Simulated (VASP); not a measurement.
# ZrPt3 (P6_3/mmc) in VASP: single point with PBEsol

Aim: the single point of ZrPt3 with PBEsol.

All numbers are computed with VASP 6.6.1; they aren't measurements. Logs are shortened: lines on timing, memory, paths and dates and some standing lists are left out, and cuts for length are marked.

**1. The cell of the first run**

The structure is hexagonal, space group P6_3/mmc (No. 194). Conventional cell: a = 5.653 Å, b = 5.653 Å, c = 9.235 Å, α = 90.00°, β = 90.00°, γ = 120.00°. Within 3.7 Å of Zr (site symmetry -3m) lie 12 Pt at 2.83 to 2.85 Å. Zr (site symmetry -6m2) has 12 Pt at 2.83 Å within 3.7 Å. Pt (site symmetry 2/m) has 8 Pt at 2.82 to 2.83 Å and 4 Zr at 2.83 Å within 3.7 Å. Pt (site symmetry mm2) has 8 Pt at 2.77 to 2.89 Å and 4 Zr at 2.83 to 2.85 Å within 3.6 Å.

**2. Single point, PBEsol**

Contents of INCAR:

```
SYSTEM = ZrPt3
PREC = Accurate ; ENCUT = 520
EDIFF = 1E-6 ; ISMEAR = 0
SIGMA = 0.1 ; LREAL = Auto
LASPH = .True. ; NELM = 80
ALGO = Fast ; ISIF = 2
LWAVE = .False. ; LCHARG = .False.
GGA = PS ; NBANDS = 98
```

Contents of KPOINTS:

```
Automatic mesh
0
Gamma
  9 9 4
  0 0 0
```

Contents of POSCAR:

```
ZrPt3
1.0
    5.6529275090      0.0000000000      0.0000000000
   -2.8264637545      4.8955788286      0.0000000000
    0.0000000000      0.0000000000      9.2353317996
Zr Pt
4 12
Direct
    0.0000000000      0.0000000000      0.5000000000
    0.0000000000      0.0000000000      0.0000000000
    0.3333333333      0.6666666667      0.2500000000
    0.6666666667      0.3333333333      0.7500000000
    0.5000000000      0.5000000000      0.5000000000
    0.5000000000      0.0000000000      0.5000000000
    0.0000000000      0.5000000000      0.5000000000
    0.5000000000      0.5000000000      0.0000000000
    0.5000000000      0.0000000000      0.0000000000
    0.0000000000      0.5000000000      0.0000000000
    0.8298755613      0.6597511226      0.2500000000
    0.3402488774      0.1701244387      0.2500000000
    0.8298755613      0.1701244387      0.2500000000
    0.1701244387      0.3402488774      0.7500000000
    0.6597511226      0.8298755613      0.7500000000
    0.1701244387      0.8298755613      0.7500000000
```

Potentials or basis: VASP PAW PBE potentials, release 64 (Zr_sv, Pt).

The run is started by

```console
cat potpaw_PBE.64/Zr_sv/POTCAR potpaw_PBE.64/Pt/POTCAR > POTCAR
mpirun -np 1 vasp_std > vasp.out
```

OUTCAR:

```text
SYSTEM = ZrPt3
   PREC = Accurate
   ENCUT = 520
   EDIFF = 1E-6
   ISMEAR = 0
   LREAL = Auto
   LASPH = .True.
   NELM = 80
   ISIF = 2
   GGA = PS

 ion  position               nearest neighbor table
   1  0.000  0.000  0.500-   6 2.83   6 2.83   7 2.83   7 2.83   5 2.83   5 2.83  16 2.85  12 2.85
                            13 2.85  15 2.85  14 2.85  11 2.85
   2  0.000  0.000  0.000-   9 2.83   9 2.83  10 2.83  10 2.83   8 2.83   8 2.83  16 2.85  12 2.85
                            13 2.85  15 2.85  14 2.85  11 2.85
   3  0.333  0.667  0.250-  11 2.83  12 2.83  13 2.83  13 2.83  11 2.83  12 2.83   7 2.83  10 2.83
                             9 2.83   6 2.83   5 2.83   8 2.83
   4  0.667  0.333  0.750-  14 2.83  15 2.83  16 2.83  16 2.83  14 2.83  15 2.83   7 2.83  10 2.83
                             9 2.83   6 2.83   5 2.83   8 2.83
   5  0.500  0.500  0.500-  11 2.82  14 2.82  12 2.82  15 2.82   7 2.83   7 2.83   1 2.83   6 2.83
                             6 2.83   1 2.83   4 2.83   3 2.83
   6  0.500  0.000  0.500-  12 2.82  13 2.82  15 2.82  16 2.82   1 2.83   1 2.83   7 2.83   5 2.83
                             5 2.83   7 2.83   4 2.83   3 2.83
   7  0.000  0.500  0.500-  11 2.82  14 2.82  13 2.82  16 2.82   5 2.83   5 2.83   6 2.83   1 2.83
                             1 2.83   6 2.83   4 2.83   3 2.83
   8  0.500  0.500  0.000-  11 2.82  14 2.82  12 2.82  15 2.82  10 2.83  10 2.83   2 2.83   9 2.83
                             9 2.83   2 2.83   4 2.83   3 2.83
   9  0.500  0.000  0.000-  12 2.82  13 2.82  15 2.82  16 2.82   2 2.83   2 2.83  10 2.83   8 2.83
                             8 2.83  10 2.83   4 2.83   3 2.83
  10  0.000  0.500  0.000-  11 2.82  14 2.82  13 2.82  16 2.82   8 2.83   8 2.83   9 2.83   2 2.83
                             2 2.83   9 2.83   4 2.83   3 2.83
  11  0.830  0.660  0.250-  12 2.77  13 2.77   7 2.82  10 2.82   8 2.82   5 2.82   3 2.83   3 2.83
                             2 2.85   1 2.85  13 2.89  12 2.89
  12  0.340  0.170  0.250-  13 2.77  11 2.77   6 2.82   9 2.82   8 2.82   5 2.82   3 2.83   3 2.83
                             1 2.85   2 2.85  13 2.89  11 2.89
  13  0.830  0.170  0.250-  12 2.77  11 2.77   6 2.82   9 2.82   7 2.82  10 2.82   3 2.83   3 2.83
                             2 2.85   1 2.85  12 2.89  11 2.89
  14  0.170  0.340  0.750-  15 2.77  16 2.77   7 2.82  10 2.82   8 2.82   5 2.82   4 2.83   4 2.83
                             1 2.85   2 2.85  16 2.89  15 2.89
  15  0.660  0.830  0.750-  16 2.77  14 2.77   6 2.82   9 2.82   8 2.82   5 2.82   4 2.83   4 2.83
                             2 2.85   1 2.85  16 2.89  14 2.89
  16  0.170  0.830  0.750-  15 2.77  14 2.77   6 2.82   9 2.82   7 2.82  10 2.82   4 2.83   4 2.83
                             2 2.85   1 2.85  15 2.89  14 2.89

  LATTYP: Found a hexagonal cell.
 ALAT       =     5.6529275090
 C/A-ratio  =     1.6337254962

  Lattice vectors:

 A1 = (   5.6529275090,   0.0000000000,   0.0000000000)
 A2 = (  -2.8264637545,   4.8955788286,   0.0000000000)
 A3 = (   0.0000000000,   0.0000000000,   9.2353317996)

Analysis of symmetry for initial positions (statically):
=====================================================================
 Subroutine PRICEL returns:
 Original cell was already a primitive cell.

 Routine SETGRP: Setting up the symmetry group for a
 hexagonal supercell.

 Subroutine GETGRP returns: Found 24 space group operations
 (whereof 12 operations were pure point group operations)
 out of a pool of 24 trial point group operations.

The static configuration has the point symmetry D_3d.
 The point group associated with its full space group is D_6h.

Analysis of symmetry for dynamics (positions and initial velocities):
=====================================================================
 Subroutine PRICEL returns:
 Original cell was already a primitive cell.

 Routine SETGRP: Setting up the symmetry group for a
 hexagonal supercell.

 Subroutine GETGRP returns: Found 24 space group operations
 (whereof 12 operations were pure point group operations)
 out of a pool of 24 trial point group operations.

The dynamic configuration has the point symmetry D_3d.
 The point group associated with its full space group is D_6h.

 Subroutine INISYM returns: Found 24 space group operations
 (whereof 12 operations are pure point group operations),
 and found     1 'primitive' translations

----------------------------------------------------------------------------------------

                                     Primitive cell

  volume of cell :     255.5818

  direct lattice vectors                    reciprocal lattice vectors
     5.652927509  0.000000000  0.000000000     0.176899491  0.102132969  0.000000000
    -2.826463755  4.895578829  0.000000000     0.000000000  0.204265938  0.000000000
     0.000000000  0.000000000  9.235331800     0.000000000  0.000000000  0.108279813

  length of vectors
     5.652927509  5.652927509  9.235331800     0.204265938  0.204265938  0.108279813

  position of ions in fractional coordinates (direct lattice)
     0.000000000  0.000000000  0.500000000
     0.000000000  0.000000000  0.000000000
     0.333333333  0.666666667  0.250000000
     0.666666667  0.333333333  0.750000000
     0.500000000  0.500000000  0.500000000
     0.500000000  0.000000000  0.500000000
[... 8 lines left out ...]
     0.659751123  0.829875561  0.750000000
     0.170124439  0.829875561  0.750000000

  ion indices of the primitive-cell ions
   primitive index   ion index
                 1           1
                 2           2
                 3           3
                 4           4
                 5           5
                 6           6
[... 8 lines left out ...]
                15          15
                16          16

----------------------------------------------------------------------------------------

 KPOINTS: Automatic mesh

Automatic generation of k-mesh.
 Grid dimensions read from file:
 generate k-points for:    9    9    4

 Generating k-lattice:

  Cartesian coordinates                     Fractional coordinates (reciprocal lattice)
     0.019655499  0.011348108  0.000000000     0.111111111  0.000000000  0.000000000
     0.000000000  0.022696215  0.000000000     0.000000000  0.111111111  0.000000000
     0.000000000  0.000000000  0.027069953     0.000000000  0.000000000  0.250000000

  Length of vectors
     0.022696215  0.022696215  0.027069953

  Shift w.r.t. Gamma in fractional coordinates (k-lattice)
     0.000000000  0.000000000  0.000000000

 Subroutine IBZKPT returns following result:
 ===========================================

 Found     36 irreducible k-points:

 Following reciprocal coordinates:
            Coordinates               Weight
  0.000000  0.000000  0.000000      1.000000
  0.111111  0.000000  0.000000      6.000000
  0.222222  0.000000  0.000000      6.000000
  0.333333  0.000000  0.000000      6.000000
  0.444444  0.000000  0.000000      6.000000
  0.111111  0.111111  0.000000      6.000000
[... 16 lines left out ...]
  0.333333  0.222222  0.250000     24.000000
  0.333333  0.333333  0.250000      4.000000
 [... further k-points ...]
   k-points           NKPTS =     36   k-points in BZ     NKDIM =     36   number of bands    NBANDS=     98
   number of dos      NEDOS =    301   number of ions     NIONS =     16
   total plane-waves  NPLWV = 123480
   dimension x,y,z NGX =    42 NGY =   42 NGZ =   70
   dimension x,y,z NGXF=    84 NGYF=   84 NGZF=  140
   ions per type =               4  12
   NGX,Y,Z   is equivalent  to a cutoff of  12.35, 12.35, 12.60 a.u.
   NGXF,Y,Z  is equivalent  to a cutoff of  24.70, 24.70, 25.20 a.u.
 SYSTEM =  ZrPt3
   PREC   = accura    normal or accurate (medium, high low for compatibility)
   ISTART =      0    job   : 0-new  1-cont  2-samecut
   ICHARG =      2    charge: 1-file 2-atom 10-const
   ISPIN  =      1    spin polarized calculation?
   LNONCOLLINEAR =      F non collinear calculations
   LSORBIT =      F    spin-orbit coupling
   LASPH  =      T    aspherical Exc in radial PAW
   ENCUT  =  520.0 eV  38.22 Ry    6.18 a.u.  10.51 10.51 17.17*2*pi/ulx,y,z
   NELM   =     80;   NELMIN=  2; NELMDL= -5     # of ELM steps
   EDIFF  = 0.1E-05   stopping-criterion for ELM
   LREAL  =      T    real-space projection
   EDIFFG = 0.1E-04   stopping-criterion for IOM
   NSW    =      0    number of steps for IOM
   IBRION =     -1    ionic relax: 0-MD 1-quasi-New 2-CG
   NFREE  =      0    steps in history (QN), initial steepest desc. (CG)
   ISIF   =      2    stress and relaxation
   ISYM   =      2    0-nonsym 1-usesym 2-fastsym
   POTIM  = 0.5000    time-step for ionic-motion
   TEBEG  =    0.0;   TEEND  =   0.0 temperature during run
   PSTRESS=    0.0 pullay stress
   NELECT =     168.0000    total number of electrons
   NUPDOWN=      -1.0000    fix difference up-down
   EMIN   =  10.00;   EMAX   =-10.00  energy-range for DOS
   EFERMI =   0.00;   METHOD = LEGACY
   ISMEAR =     0;   SIGMA  =   0.10  broadening in eV -4-tet -1-fermi 0-gaus
   EFERMI_NEDOS =   21; number of points for ismear=-14 and -15
   IALGO  =     68    algorithm
   IMIX   =      4    mixing-type and parameters
     AMIX     =   0.40;   BMIX     =  1.00
     AMIX_MAG =   1.60;   BMIX_MAG =  1.00
  volume/ion in A,a.u.               =      15.97       107.80
  Fermi-wavevector in a.u.,A,eV,Ry     =   1.423425  2.689883 27.567293  2.026139
  Thomas-Fermi vector in A             =   2.544024
   LORBIT       =      0    0 simple, 1 ext, 2 COOP (PROOUT), +10 PAW based schemes
   GGA     = PS    functional components
   LHFCALC =     F    Hartree Fock is set to
   AEXX    =    0.0000 exact exchange contribution
   IVDW    =     0    specifies the selected vdW correction
   LEPSILON=     F    determine dielectric tensor
   LRPA    =     F    only Hartree local field effects (RPA)
 non-spin polarized calculation
 RMM-DIIS sequential band-by-band and
 Gauss-broadening in eV      SIGMA  =   0.10
  energy-cutoff  :      520.00
  volume of cell :      255.58
 maximum number of plane-waves:      6922
 NGX is ok and might be reduce to    42
   NGX = 21   NGY = 21   NGZ = 35

 number of electron     168.0000010 magnetization

 Free energy of the ion-electron system (eV)
  ---------------------------------------------------
  ext. energy  EPLUGINS =         0.00000000
  ---------------------------------------------------
  free energy    TOTEN  =      -136.98667599 eV

  energy without entropy =     -136.97859867  energy(sigma->0) =     -136.98263733

 E-fermi :  11.5982     XC(G=0): -13.2335

 val. band max:       11.5257579716   @ k =   0.2222   0.2222   0.0000
 cond. band min:      11.5984165653   @ k =   0.2222   0.0000   0.0000
 fundamental gap:      0.0726585937
 Fermi energy:        11.5981520447

 k-point     1 :       0.0000    0.0000    0.0000
  band No.  band energies     occupation
      1     -37.8152      2.00000
      2     -37.8130      2.00000
      3     -37.6121      2.00000
      4     -37.6115      2.00000
      5     -15.9487      2.00000
      6     -15.9195      2.00000
[... 88 lines left out ...]
     95      13.5393      0.00000
     96      13.5393      0.00000

 k-point     2 :       0.1111    0.0000    0.0000
  band No.  band energies     occupation
      1     -37.8150      2.00000
      2     -37.8128      2.00000
      3     -37.6119      2.00000
      4     -37.6113      2.00000
      5     -15.9482      2.00000
      6     -15.9240      2.00000
[... 2167 lines left out ...]
     95      13.2593      0.00000
     96      13.3489      0.00000

 k-point    24 :       0.3333    0.3333    0.2500
  band No.  band energies     occupation
      1     -37.8124      2.00000
      2     -37.8124      2.00000
      3     -37.6104      2.00000
      4     -37.6099      2.00000
      5     -15.9472      2.00000
      6     -15.9472      2.00000
[... 88 lines left out ...]
     95      13.4717      0.00000
     96      13.5331      0.00000

 [... further k-points ...]

 [bands above 96 left out]

------------------------ aborting loop because EDIFF is reached ----------------------------------------

  FORCE on cell =-STRESS in cart. coord.  units (eV):
  Direction    XX          YY          ZZ          XY          YZ          ZX
  --------------------------------------------------------------------------------------
  -------------------------------------------------------------------------------------
  Total       -0.2113734     -0.2113734     -0.2670168     -0.0000000     -0.0000000      0.0000000
  in kB       -1.3250460     -1.3250460     -1.6738605     -0.0000000     -0.0000000      0.0000000
  external PRESSURE =      -1.4413175 kB  Pullay stress =       0.0000000 kB

 VOLUME and BASIS-vectors are now :
 -----------------------------------------------------------------------------
  energy-cutoff  :      520.00
  volume of cell :      255.58
      direct lattice vectors                 reciprocal lattice vectors
     5.652927509  0.000000000  0.000000000     0.176899491  0.102132969  0.000000000
    -2.826463755  4.895578829  0.000000000     0.000000000  0.204265938  0.000000000
     0.000000000  0.000000000  9.235331800     0.000000000  0.000000000  0.108279813

 POSITION                                       TOTAL-FORCE (eV/Angst)
 -----------------------------------------------------------------------------------
      0.00000      0.00000      4.61767        -0.000000      0.000000     -0.000000
      0.00000      0.00000      0.00000        -0.000000      0.000000     -0.000000
     -0.00000      3.26372      2.30883        -0.000000      0.000000      0.000000
      2.82646      1.63186      6.92650        -0.000000      0.000000      0.000000
      1.41323      2.44779      4.61767        -0.000000      0.000000     -0.000000
      2.82646      0.00000      4.61767        -0.000000      0.000000     -0.000000
[... 8 lines left out ...]
      1.38391      4.06272      6.92650        -0.009073     -0.005238     -0.000000
     -1.38391      4.06272      6.92650         0.009073     -0.005238     -0.000000
 -----------------------------------------------------------------------------------
    total drift:                               -0.000000      0.000000     -0.000000

  FREE ENERGIE OF THE ION-ELECTRON SYSTEM (eV)
  ---------------------------------------------------
  free  energy   TOTEN  =      -136.9866759929 eV

  energy  without entropy=     -136.9785986701  energy(sigma->0) =     -136.98263733
```

Run time: 82 min. Hardware: 1 thread of Intel Xeon 8259CL, shared host; peak memory 0.71 GiB.

What came out:

```yaml
Free_energy: -136.9867 eV
Pressure: -0.1 GPa
Largest_force: 0.010 eV/Å
Band_gap_on_the_k_mesh: zero (bands 84 and 85 overlap by 0.72 eV)
```

Forces on the atoms (eV/Å):
```
Zr   0.000  0.000  0.000
Zr   0.000  0.000  0.000
Zr   0.000  0.000  0.000
Zr   0.000  0.000  0.000
Pt   0.000  0.000  0.000
Pt   0.000  0.000  0.000
Pt   0.000  0.000  0.000
Pt   0.000  0.000  0.000
Pt   0.000  0.000  0.000
Pt   0.000  0.000  0.000
Pt   0.000 -0.010  0.000
Pt   0.009  0.005  0.000
Pt  -0.009  0.005  0.000
Pt   0.000  0.010  0.000
Pt  -0.009 -0.005  0.000
Pt   0.009 -0.005  0.000
```

Levels at points of the mesh, in eV from the Fermi level:
```csv
k point,band 82,band 83,band 84,band 85,band 86,band 87
"(0.00, 0.00, 0.00)",-0.19,0.42,0.42,0.45,0.66,0.66
"(0.00, 0.00, 0.50)",-0.26,-0.10,-0.10,1.08,1.08,1.08
```

Caveat: the PAW data sets were made with another functional, which shifts forces and pressure a little; spin-orbit coupling is left out, which moves the levels of the heavy elements.

The gap in the log of VASP goes by the Fermi energy; the results here count the filled bands.